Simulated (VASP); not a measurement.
## LaB6: the relaxed cell at several levels

Which functional gives the lattice of LaB6 as experiment finds it, and is a dearer one worth its cost? The levels: LDA, PBEsol, PBE, r2SCAN, PBE + D3(BJ), r2SCAN + rVV10, vdW-DF-cx and PBE + TS. The start is a cell from a database of measured crystal structures.

Program: VASP 6.6.1. Level of theory: LDA; plane waves and PAW (La, B), in the first sound run; inputs show where later runs differ. Results are calculated unless marked as measured.

Experimental background.

For LaB6, cubic hexaboride (NIST SRM 660b reference powder, 300 K), “Magnetostriction of AlFe2B2 in High Magnetic Fields” (2020, arxiv:2008.00057) gives, by powder XRD, LeBail fit: lattice constant a (a at zero magnetic field) 4.157 ± 0.0001 Å [LaB6 is also the reference standard used to calibrate the diffraction geometry, so the …].

This is a report of a sequence of runs, with most program output left out.

### 1. The structure

Before any relaxation, the start is as follows. The structure is cubic, space group Pm-3m (No. 221). The conventional cell has a = 4.157 Å, b = 4.157 Å, c = 4.157 Å, α = 90.00°, β = 90.00°, γ = 90.00°. Nearest to La lie 24 B at 3.05 Å. Nearest to B lie 6 B at 1.64 to 2.51 Å and 4 La at 3.05 Å. Farther neighbours are not listed.

### 2. Relaxation with LDA

The start need not lie at this functional's minimum. ISIF = 3 frees volume, shape and positions, and EDIFFG sets the threshold on forces and stress at which the search stops. LDA, the lowest rung, knows the local density alone.

INCAR

```
SYSTEM = LaB6
PREC = Accurate
ENCUT = 520
EDIFF = 1E-06
NELM = 100
ISMEAR = -1
SIGMA = 0.05
LREAL = .FALSE.
ALGO = Normal
GGA = CA
NBANDS = 21
LASPH = .TRUE.
LORBIT = 11
LWAVE = .FALSE.
LCHARG = .FALSE.
KPAR = 8
IBRION = 2
NSW = 60
ISIF = 3
EDIFFG = -0.01
```

POSCAR

```
LaB6
1.0
    4.1570000000      0.0000000000      0.0000000000
    0.0000000000      4.1570000000      0.0000000000
    0.0000000000      0.0000000000      4.1570000000
La B
1 6
Direct
    0.0000000000      0.0000000000      0.0000000000
    0.1975000000      0.5000000000      0.5000000000
    0.5000000000      0.1975000000      0.5000000000
    0.8025000000      0.5000000000      0.5000000000
    0.5000000000      0.8025000000      0.5000000000
    0.5000000000      0.5000000000      0.1975000000
    0.5000000000      0.5000000000      0.8025000000
```

KPOINTS

```
Automatic mesh
0
Gamma
6 6 6
0 0 0
```

PAW data sets: La and B (PBE family, release 64).

Command:

```bash
$ mpirun -np 8 vasp_std
```

Wall time 26 s (8 MPI ranks of Intel Xeon Platinum 8488C (Sapphire Rapids), shared host); peak memory 1.6 GiB; 3.2 min of CPU time.

This run has no spin polarisation. Its electron count is odd, so without a moment it is a metal by construction. The PAW data sets were made with PBE, though LDA sets exist; this is a small mismatch. The run keeps the 48 symmetry operations of its start, so it cannot find a distortion of lower symmetry.

Step by step:

```
step  energy less that of the first step (eV)  largest force (eV/Å)  pressure (GPa)  volume (Å³)
   1                                   0.0000                0.7144           -7.27        71.84
   2                                   0.0995                1.8907            7.94        67.10
   3                                  -0.0771                0.2378           -1.84        69.87
   4                                  -0.0799                0.2339            1.29        68.57
   5                                  -0.0846                0.0182           -0.12        69.14
   6                                  -0.0846                0.0236           -0.09        69.13
   7                                  -0.0846                0.0233            0.19        69.04
   8                                  -0.0846                0.0039            0.04        69.09
```

```
conventional cell, symmetrised  before  after  change
                         a (Å)   4.157  4.103  -1.3 %
                         b (Å)   4.157  4.103  -1.3 %
                         c (Å)   4.157  4.103  -1.3 %
              volume (Å³/atom)   10.26   9.87  -3.8 %
```

The relaxed structure:

```xyz
7
Lattice="4.1033 0.0000 0.0000 0.0000 4.1033 0.0000 0.0000 0.0000 4.1033" Properties=species:S:1:pos:R:3 pbc="T T T"
La    0.0000    0.0000    0.0000
B     0.8196    2.0517    2.0517
B     2.0517    0.8196    2.0517
B     3.2838    2.0517    2.0517
B     2.0517    3.2838    2.0517
B     2.0517    2.0517    0.8196
B     2.0517    2.0517    3.2838
```

Numbers from this step:

```
electrons                       : 29
bands                           : 21
irreducible k-points            : 20
symmetry operations             : 48
free energy (TOTEN)             : -53.6816 eV
energy at zero smearing         : -53.6771 eV
Fermi energy                    : 8.685 eV
pressure                        : 0.03590 GPa
metallic                        : yes
SCF cycles over all ionic steps : 63
```

It ends with a largest force of 0.004 eV/Å and a pressure of 0.04 GPa. The volume lies -3.8 % from that of the database's start, which holds the thermal and zero-point expansion of its experiment. LDA is known to overbind. The conventional cell has a = 4.103 Å.

### 3. Relaxation with PBEsol

This step: PBEsol; plane waves and PAW (La, B) (VASP 6.6.1).

PBEsol restores the gradient expansion of exchange and is tuned for the cells of solids.

INCAR: that of step 2 with these lines changed.

```diff
@@ -9,3 +9,3 @@
 ALGO = Normal
-GGA = CA
+GGA = PS
 NBANDS = 21
```

POSCAR is that of step 2.

KPOINTS is that of step 2.

Command:

```bash
$ mpirun -np 8 vasp_std
```

Wall time 32 s (8 MPI ranks); peak memory 1.7 GiB; 3.8 min of CPU time.

The PAW data sets were made with PBE, which is usual practice but a small mismatch for other functionals.

The steps of the relaxation:

```
step  energy less that of the first step (eV)  largest force (eV/Å)  pressure (GPa)  volume (Å³)
   1                                   0.0000                0.5972           -3.71        71.84
   2                                   0.0699                1.4392            4.38        69.39
   3                                  -0.0289                0.0894           -1.12        70.95
   4                                  -0.0289                0.1039           -1.07        70.94
   5                                  -0.0304                0.0485            0.67        70.21
   6                                  -0.0311                0.0082            0.04        70.47
```

```
conventional cell, symmetrised  before  after  change
                         a (Å)   4.157  4.131  -0.6 %
                         b (Å)   4.157  4.131  -0.6 %
                         c (Å)   4.157  4.131  -0.6 %
              volume (Å³/atom)   10.26  10.07  -1.9 %
```

Final coordinates:

```cif
data_structure
_symmetry_space_group_name_H-M 'P 1'
_symmetry_Int_Tables_number 1
_cell_length_a 4.1305
_cell_length_b 4.1305
_cell_length_c 4.1305
_cell_angle_alpha 90.000
_cell_angle_beta 90.000
_cell_angle_gamma 90.000
_cell_volume 70.47
loop_
_atom_site_label
_atom_site_type_symbol
_atom_site_fract_x
_atom_site_fract_y
_atom_site_fract_z
_atom_site_occupancy
La1 La 0.00000 0.00000 0.00000 1
B2 B 0.19953 0.50000 0.50000 1
B3 B 0.50000 0.19953 0.50000 1
B4 B 0.80047 0.50000 0.50000 1
B5 B 0.50000 0.80047 0.50000 1
B6 B 0.50000 0.50000 0.19953 1
B7 B 0.50000 0.50000 0.80047 1
```

Numbers from this step:

| Property | Result |
| --- | --- |
| free energy (TOTEN) | -51.5276 eV |
| energy at zero smearing | -51.5231 eV |
| Fermi energy | 8.644 eV |
| pressure | 0.03810 GPa |
| SCF cycles over all ionic steps | 52 |

It ends at 10.07 Å³/atom, -1.9 % from the start, with 0.04 GPa left. The conventional cell has a = 4.131 Å.

### 4. Relaxation with PBE

This step: PBE; plane waves and PAW (La, B) (VASP 6.6.1).

PBE, the usual starting point, adds the gradient of the density.

INCAR: that of step 3 with these lines changed.

```diff
@@ -9,3 +9,3 @@
 ALGO = Normal
-GGA = PS
+GGA = PE
 NBANDS = 21
```

POSCAR is that of step 3.

KPOINTS is that of step 3.

Command:

```bash
$ mpirun -np 8 vasp_std
```

Run time: 19 s. Hardware: 8 MPI ranks; peak memory 1.6 GiB; 2.1 min of CPU time.

Relaxation path:

```
step  energy less that of the first step (eV)  largest force (eV/Å)  pressure (GPa)  volume (Å³)
   1                                   0.0000                0.5831           -0.74        71.84
   2                                   0.0545                1.2082            2.12        71.35
   3                                  -0.0163                0.0012            0.03        71.68
```

```
conventional cell, symmetrised  before  after  change
                         a (Å)   4.157  4.154  -0.1 %
                         b (Å)   4.157  4.154  -0.1 %
                         c (Å)   4.157  4.154  -0.1 %
              volume (Å³/atom)   10.26  10.24  -0.2 %
```

Final coordinates:

```cif
data_structure
_symmetry_space_group_name_H-M 'P 1'
_symmetry_Int_Tables_number 1
_cell_length_a 4.1539
_cell_length_b 4.1539
_cell_length_c 4.1539
_cell_angle_alpha 90.000
_cell_angle_beta 90.000
_cell_angle_gamma 90.000
_cell_volume 71.68
loop_
_atom_site_label
_atom_site_type_symbol
_atom_site_fract_x
_atom_site_fract_y
_atom_site_fract_z
_atom_site_occupancy
La1 La 0.00000 0.00000 0.00000 1
B2 B 0.19969 0.50000 0.50000 1
B3 B 0.50000 0.19969 0.50000 1
B4 B 0.80031 0.50000 0.50000 1
B5 B 0.50000 0.80031 0.50000 1
B6 B 0.50000 0.50000 0.19969 1
B7 B 0.50000 0.50000 0.80031 1
```

It ends at 10.24 Å³/atom, -0.2 % from the start, with 0.03 GPa left. The conventional cell has a = 4.154 Å.

### 5. Relaxation with r2SCAN

This step: r2SCAN; plane waves and PAW (La, B) (VASP 6.6.1).

r2SCAN adds the kinetic-energy density, costs more than a GGA and is run with LASPH.

INCAR: that of step 4 with these lines changed.

```diff
@@ -9,5 +9,5 @@
 ALGO = Normal
-GGA = PE
+METAGGA = R2SCAN
+LASPH = .TRUE.
 NBANDS = 21
-LASPH = .TRUE.
 LORBIT = 11
```

POSCAR is that of step 4.

KPOINTS is that of step 4.

Command:

```bash
$ mpirun -np 8 vasp_std
```

It took 50 s on 8 MPI ranks; peak memory 1.7 GiB; 6 min of CPU time.

Relaxation path:

```
step  energy less that of the first step (eV)  largest force (eV/Å)  pressure (GPa)  volume (Å³)
   1                                   0.0000                0.6484           -1.33        71.84
   2                                   0.0748                1.4033            3.17        70.95
   3                                  -0.0203                0.0031            0.08        71.55
```

```
conventional cell, symmetrised  before  after  change
                         a (Å)   4.157  4.152  -0.1 %
                         b (Å)   4.157  4.152  -0.1 %
                         c (Å)   4.157  4.152  -0.1 %
              volume (Å³/atom)   10.26  10.22  -0.4 %
```

The relaxed structure:

```xyz
7
Lattice="4.1516 0.0000 0.0000 0.0000 4.1516 0.0000 0.0000 0.0000 4.1516" Properties=species:S:1:pos:R:3 pbc="T T T"
La    0.0000    0.0000    0.0000
B     0.8298    2.0758    2.0758
B     2.0758    0.8298    2.0758
B     3.3218    2.0758    2.0758
B     2.0758    3.3218    2.0758
B     2.0758    2.0758    0.8298
B     2.0758    2.0758    3.3218
```

It ends at 10.22 Å³/atom, -0.4 % from the start, with 0.08 GPa left. The conventional cell has a = 4.152 Å.

### 6. Relaxation with PBE + D3(BJ)

This step: PBE with D3(BJ); plane waves and PAW (La, B) (VASP 6.6.1).

A dispersion term adds the long-range attraction that semilocal functionals lack. D3 with Becke-Johnson damping keeps a finite attraction at short range.

INCAR: that of step 5 with these lines changed.

```diff
@@ -9,5 +9,6 @@
 ALGO = Normal
-METAGGA = R2SCAN
+GGA = PE
+IVDW = 12
+NBANDS = 21
 LASPH = .TRUE.
-NBANDS = 21
 LORBIT = 11
```

POSCAR is that of step 5.

KPOINTS is that of step 5.

Command:

```bash
$ mpirun -np 8 vasp_std
```

Elapsed: 39 s, on 8 MPI ranks; peak memory 1.9 GiB.

Dispersion corrections of this kind ignore metallic screening and tend to overbind metals.

It ends at 10.01 Å³/atom, -2.4 % from the start, with -0.07 GPa left. The conventional cell has a = 4.123 Å. Against plain PBE, the dispersion term moves a by -0.7 %.

### 7. Relaxation with r2SCAN + rVV10

This step: r2SCAN with rVV10; plane waves and PAW (La, B) (VASP 6.6.1).

LUSE_VDW switches on a nonlocal correlation term for dispersion.

INCAR: that of step 6 with these lines changed.

```diff
@@ -9,6 +9,9 @@
 ALGO = Normal
-GGA = PE
-IVDW = 12
+METAGGA = R2SCAN
+LUSE_VDW = .TRUE.
+IVDW_NL = 2
+BPARAM = 11.95
+CPARAM = 0.0093
+LASPH = .TRUE.
 NBANDS = 21
-LASPH = .TRUE.
 LORBIT = 11
```

POSCAR is that of step 6.

KPOINTS is that of step 6.

Command:

```bash
$ mpirun -np 8 vasp_std
```

Elapsed: 4.7 min, on 8 MPI ranks; peak memory 2.9 GiB.

It ends at 10.19 Å³/atom, -0.7 % from the start, with 0.00 GPa left. The conventional cell has a = 4.148 Å. Against plain r2SCAN, the dispersion term moves a by -0.1 %.

### 8. Relaxation with vdW-DF-cx

This step: vdW-DF-cx; plane waves and PAW (La, B) (VASP 6.6.1).

vdW-DF-cx takes its exchange from the same plasmon model as its correlation.

INCAR: that of step 7 with these lines changed.

```diff
@@ -9,7 +9,5 @@
 ALGO = Normal
-METAGGA = R2SCAN
+GGA = CX
+AGGAC = 0
 LUSE_VDW = .TRUE.
-IVDW_NL = 2
-BPARAM = 11.95
-CPARAM = 0.0093
 LASPH = .TRUE.
```

POSCAR is that of step 7.

KPOINTS is that of step 7.

Command:

```bash
$ mpirun -np 8 vasp_std
```

Wall time 2.6 min (8 MPI ranks); peak memory 3.3 GiB.

It ends at 10.18 Å³/atom, -0.8 % from the start, with 0.03 GPa left. The conventional cell has a = 4.146 Å.

### 9. Relaxation with PBE + TS

This step: PBE with TS; plane waves and PAW (La, B) (VASP 6.6.1).

The Tkatchenko-Scheffler scheme scales free-atom polarisabilities by Hirshfeld volumes.

INCAR: that of step 8 with these lines changed.

```diff
@@ -9,7 +9,6 @@
 ALGO = Normal
-GGA = CX
-AGGAC = 0
-LUSE_VDW = .TRUE.
+GGA = PE
+IVDW = 20
+NBANDS = 21
 LASPH = .TRUE.
-NBANDS = 21
 LORBIT = 11
```

POSCAR is that of step 8.

KPOINTS is that of step 8.

Command:

```bash
$ mpirun -np 8 vasp_std
```

The job ended after 9.2 s (8 MPI ranks).

VASP stopped before it finished a first electronic cycle.

VASP's message: “Error: missing parameters C6 for the following elements: La. Use flag VDW_C6 or VDW_C6au to define C6 for each atomic type in”. No number of this run is used.

### 10. The cells as a table

This step: relaxed cells at several levels; plane waves and PAW (VASP 6.6.1).

This step runs nothing: it gathers the runs above.

Lengths are those of the conventional cell; cost is the wall time of each run, as given at its step, times its ranks, without the set-up around it. Results by level, by row:

```
         level  volume (Å³/atom)  change from the start (%)  a (Å)  cost (core minutes)
           LDA              9.87                       -3.8  4.103                 3.47
        PBEsol             10.07                       -1.9  4.131                 4.27
           PBE             10.24                       -0.2  4.154                 2.53
        r2SCAN             10.22                       -0.4  4.152                 6.67
  PBE + D3(BJ)             10.01                       -2.4  4.123                  5.2
r2SCAN + rVV10             10.19                       -0.7  4.148                 37.9
     vdW-DF-cx             10.18                       -0.8  4.146                 20.9
```

### 11. Summary of results

```json
{
  "volume, LDA": "9.870 Å³/atom",
  "volume, PBEsol": "10.07 Å³/atom",
  "volume, PBE": "10.24 Å³/atom",
  "volume, r2SCAN": "10.22 Å³/atom",
  "volume, PBE + D3(BJ)": "10.01 Å³/atom",
  "volume, r2SCAN + rVV10": "10.19 Å³/atom",
  "volume, vdW-DF-cx": "10.18 Å³/atom"
}
```

What this shows: For LaB6 the levels give volumes between 9.870 Å³/atom (LDA) and 10.24 Å³/atom (PBE), a spread of 3.7 %, while the cost of the finished runs spans a factor of 15. Within 1 % of experiment on every length: PBEsol, PBE, r2SCAN, PBE + D3(BJ), r2SCAN + rVV10 and vdW-DF-cx. The nearest, PBE, is among the cheap ones. Thermal and zero-point expansion, often some tenths of a per cent in length, bear on this order: with the measured lengths lowered by an assumed 0.4 % the nearest becomes vdW-DF-cx. The costs hold the number of ionic steps as well as the price of the functional. Adding D3(BJ) to PBE changes the volume by -2.2 % (a by -0.7 %). Adding rVV10 to r2SCAN changes the volume by -0.3 % (a by -0.1 %). Pairwise corrections of the D and TS kind ignore the screening in a metal, so they may overbind here. Within 0.02 Å all end in space group Pm-3m; the runs can't lower the symmetry of the start. Not obtained: PBE + TS, because the run was refused. Each is a single relaxation on the plane waves of the start cell, so larger changes of volume carry a basis-set error that was not tested here.

Computed beside measured:

```
              quantity  measured             LDA          PBEsol             PBE          r2SCAN    PBE + D3(BJ)  r2SCAN + rVV10       vdW-DF-cx
lattice constant a (Å)     4.157  4.103 (-1.3 %)  4.131 (-0.6 %)  4.154 (-0.1 %)  4.152 (-0.1 %)  4.123 (-0.8 %)  4.148 (-0.2 %)  4.146 (-0.3 %)
```

Measured values from arxiv:2008.00057 (2020).

Verdict: For the lattice constant a, of the levels listed nearest comes PBE (-0.1 %, good agreement) and farthest LDA (-1.3 %, fair agreement). The grades are ours: good and fair within 0.7 and 1.5 % for the lattice constant a. Zero-point motion and thermal expansion (measured at up to 300 K) are not in the computed lattice constants.

[Lines on the potential files, build, host, timing and source positions are cut from VASP's logs without a mark.]

[Logs are printed without paths, hosts, clocks, repeated set-up lines and the standing remarks that a program may print on its own settings, such as how far it seeks lower states.]

[Hosts, paths, dates, database ids (printed as entryN), source tags and the programs' standing remarks are cut or masked in the printed files.]

[A measured line is paired with the nearest computed mode of its activity, which favours agreement.]

[In band tables of VASP the shares of atoms and orbitals are scaled to a sum of 1 inside the atoms' spheres.]
